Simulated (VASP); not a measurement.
# ZrS2Cl in VASP: single point with PBE+D3(BJ)

Aim: the single point of ZrS2Cl with PBE+D3(BJ).

All numbers are computed with VASP 6.6.1; they aren't measurements. Logs are shortened: lines on timing, memory, paths and dates and some standing lists are left out, and cuts for length are marked.

## (1) The cell of the first run

The cell holds a slab with vacuum, 4 atoms: a = 3.649 Å, b = 3.649 Å, c = 18.417 Å, α = 90.00°, β = 90.00°, γ = 120.00°.

## (2) Single point, PBE+D3(BJ), collinear spin

Input file INCAR:

```
PREC = Accurate ; ENCUT = 400
EDIFF = 1E-6 ; ISMEAR = 0
SIGMA = 0.05 ; LREAL = F
LASPH = T ; NELM = 200
ALGO = Normal ; ISIF = 2
LWAVE = F ; LCHARG = F
ISPIN = 2 ; MAGMOM = 0 0 0 1
LORBIT = 11 ; LMAXMIX = 4
LDIPOL = T ; IDIPOL = 3
DIPOL = 0.5 0.5 0.354 ; GGA = PE
IVDW = 12 ; NBANDS = 28
GGA_COMPAT = F ; NELMDL = -8
```

Input file KPOINTS:

```
Automatic mesh
0
Gamma
  9 9 1
```

Input file POSCAR:

```
ZrS2Cl
1.0
    3.6488385572      0.0000000000      0.0000000000
   -1.8244192786      3.1599868848      0.0000000000
    0.0000000000      0.0000000000     18.4171502199
S Zr Cl
2 1 1
Direct
    0.6666666667      0.3333333333      0.2171888676
    0.3333333333      0.6666666667      0.3755820058
    0.0000000000      0.0000000000      0.2963854367
    0.8333333333      1.1666666667      0.5256250859
```

Potentials or basis: VASP PAW PBE potentials, release 64 (S, Zr_sv, Cl).

Command:

```sh
$ cat potpaw_PBE.64/S/POTCAR potpaw_PBE.64/Zr_sv/POTCAR potpaw_PBE.64/Cl/POTCAR > POTCAR
$ mpirun -np 1 vasp_std > vasp.out
```

OUTCAR:

```text
PREC = Accurate
   ENCUT = 400
   EDIFF = 1E-6
   ISMEAR = 0
   LREAL = F
   LASPH = T
   NELM = 200
   ISIF = 2
   ISPIN = 2
   LORBIT = 11
   GGA = PE
   IVDW = 12
   NELMDL = -8
 IVDW          = 12

 ion  position               nearest neighbor table
   1  0.667  0.333  0.217-   3 2.56   3 2.56   3 2.56
   2  0.333  0.667  0.376-   3 2.56   3 2.56   3 2.56
   3  0.000  0.000  0.296-   1 2.56   2 2.56   2 2.56   1 2.56   1 2.56   2 2.56
   4  0.833  0.167  0.526-

  LATTYP: Found a hexagonal cell.
 ALAT       =     3.6488385572
 C/A-ratio  =     5.0474006814

  Lattice vectors:

 A1 = (   3.6488385572,   0.0000000000,   0.0000000000)
 A2 = (  -1.8244192786,   3.1599868848,   0.0000000000)
 A3 = (   0.0000000000,   0.0000000000,  18.4171502199)

Analysis of symmetry for initial positions (statically):
=====================================================================
 Subroutine PRICEL returns:
 Original cell was already a primitive cell.

 Routine SETGRP: Setting up the symmetry group for a
 hexagonal supercell.

 Subroutine GETGRP returns: Found  2 space group operations
 (whereof  2 operations were pure point group operations)
 out of a pool of 24 trial point group operations.

The static configuration has the point symmetry C_1h.

Analysis of symmetry for dynamics (positions and initial velocities):
=====================================================================
 Subroutine PRICEL returns:
 Original cell was already a primitive cell.

 Routine SETGRP: Setting up the symmetry group for a
 hexagonal supercell.

 Subroutine GETGRP returns: Found  2 space group operations
 (whereof  2 operations were pure point group operations)
 out of a pool of 24 trial point group operations.

The dynamic configuration has the point symmetry C_1h.

Analysis of structural, dynamic, and magnetic symmetry:
=====================================================================
 Subroutine PRICEL returns:
 Original cell was already a primitive cell.

 Routine SETGRP: Setting up the symmetry group for a
 hexagonal supercell.

 Subroutine GETGRP returns: Found  2 space group operations
 (whereof  2 operations were pure point group operations)
 out of a pool of 24 trial point group operations.

The overall configuration has the point symmetry C_1h.

 Subroutine INISYM returns: Found  2 space group operations
 (whereof  2 operations are pure point group operations),
 and found     1 'primitive' translations
[... 129 lines left out ...]
 spin polarized calculation
 Gauss-broadening in eV      SIGMA  =   0.05
  energy-cutoff  :      400.00
  volume of cell :      212.35
 maximum number of plane-waves:      3888
   NGX = 11   NGY = 11   NGZ = 61

 number of electron      31.0000003 magnetization       0.9827901

 dipolmoment           0.000000      0.000000      0.116606 electrons x Angstroem

 Free energy of the ion-electron system (eV)
  ---------------------------------------------------
  ext. energy  EPLUGINS =         0.00000000
  ---------------------------------------------------
  free energy    TOTEN  =       -22.16866494 eV

  energy without entropy =      -22.16509154  energy(sigma->0) =      -22.16687824

 E-fermi :  -2.6409     XC(G=0):  -4.7216

 val. band max:       -2.6451054010   @ k =   0.0000   0.0000   0.0000
 cond. band min:      -2.6375111175   @ k =   0.0000   0.0000   0.0000
 fundamental gap:      0.0075942835
 Fermi energy:        -2.6408836376

 spin component 1

 k-point     1 :       0.0000    0.0000    0.0000
  band No.  band energies     occupation
      1     -51.4449      1.00000
      2     -29.5194      1.00000
      3     -29.3550      1.00000
      4     -29.3544      1.00000
      5     -16.2377      1.00000
      6     -15.1103      1.00000
[... 709 lines left out ...]
     26       7.3810      0.00000
     27       7.5112      0.00000

 [... further k-points ...]

 spin component 2

 k-point     1 :       0.0000    0.0000    0.0000
  band No.  band energies     occupation
      1     -51.4488      1.00000
      2     -29.5221      1.00000
      3     -29.3608      1.00000
      4     -29.3603      1.00000
      5     -15.3947      1.00000
      6     -15.0156      1.00000
[... 709 lines left out ...]
     26       7.4394      0.00000
     27       7.5726      0.00000

 [... further k-points ...]

 [bands above 27 left out]

------------------------ aborting loop because EDIFF is reached ----------------------------------------

 vacuum level on the upper side and lower side of the slab       (xc-potential included)         0.640        -1.119

 Edisp (eV)   -0.95153

 E8    (eV) :    -0.4123

  FORCE on cell =-STRESS in cart. coord.  units (eV):
  Direction    XX          YY          ZZ          XY          YZ          ZX
  --------------------------------------------------------------------------------------
  -------------------------------------------------------------------------------------
  Total      -1.09432    -1.02356    -0.18104     0.06128     0.03075    -0.05326
  in kB      -8.25641    -7.72254    -1.36593     0.46234     0.23201    -0.40185
  external pressure =       -5.78 kB  Pullay stress =        0.00 kB

 VOLUME and BASIS-vectors are now :
 -----------------------------------------------------------------------------
  energy-cutoff  :      400.00
  volume of cell :      212.35
      direct lattice vectors                 reciprocal lattice vectors
     3.648838557  0.000000000  0.000000000     0.274059810  0.158228505  0.000000000
    -1.824419279  3.159986885  0.000000000     0.000000000  0.316457010  0.000000000
     0.000000000  0.000000000 18.417150220     0.000000000  0.000000000  0.054297217

 POSITION                                       TOTAL-FORCE (eV/Angst)
 -----------------------------------------------------------------------------------
      1.82442      1.05333      4.00000        -0.017464      0.010083     -0.030145
     -0.00000      2.10666      6.91715        -0.010670      0.006160     -0.137788
      0.00000      0.00000      5.45858         0.043077     -0.024871      0.158742
      2.73663      0.52666      9.68052        -0.014944      0.008628      0.009191
 -----------------------------------------------------------------------------------
    total drift:                                0.000002     -0.000001     -0.000350

  FREE ENERGIE OF THE ION-ELECTRON SYSTEM (eV)
  ---------------------------------------------------
  free  energy   TOTEN  =       -23.1201971361 eV

  energy  without entropy=      -23.1166237388  energy(sigma->0) =      -23.11841044

 vacuum level on the upper side and lower side of the slab         5.276         3.467

 total charge

# of ion       s       p       d       tot
------------------------------------------
    1        1.346   2.409   0.000   3.755
    2        1.355   2.377   0.000   3.732
    3        2.173   6.023   1.453   9.649
    4        1.625   3.288   0.000   4.912
--------------------------------------------------
tot          6.498  14.098   1.453  22.048

 magnetization (x)

# of ion       s       p       d       tot
------------------------------------------
    1        0.001   0.031   0.000   0.032
    2        0.003   0.046   0.000   0.049
    3       -0.000   0.001  -0.008  -0.007
    4        0.014   0.654   0.000   0.668
--------------------------------------------------
tot          0.017   0.732  -0.008   0.742
```

Run time: 5.9 min. Hardware: 1 thread of Intel Xeon 8481C, shared host; peak memory 0.4 GiB.

What came out:

| Property | Result |
| --- | --- |
| Free energy | -23.1202 eV |
| Largest force | 0.166 eV/Å |
| Band gap on the k mesh | zero (filled and empty bands overlap) |
| Net moment | 0.98 μB per cell |
| Site moments | S +0.03, +0.05; Zr -0.01; Cl +0.67 μB |
| Valence electrons inside the program's atomic spheres | S 3.75, 3.73; Zr 9.65; Cl 4.91 |
| Dispersion energy per atom | -0.238 eV |

Forces on the atoms (eV/Å):
```
S   -0.017  0.010 -0.030
S   -0.011  0.006 -0.138
Zr   0.043 -0.025  0.159
Cl  -0.015  0.009  0.009
```
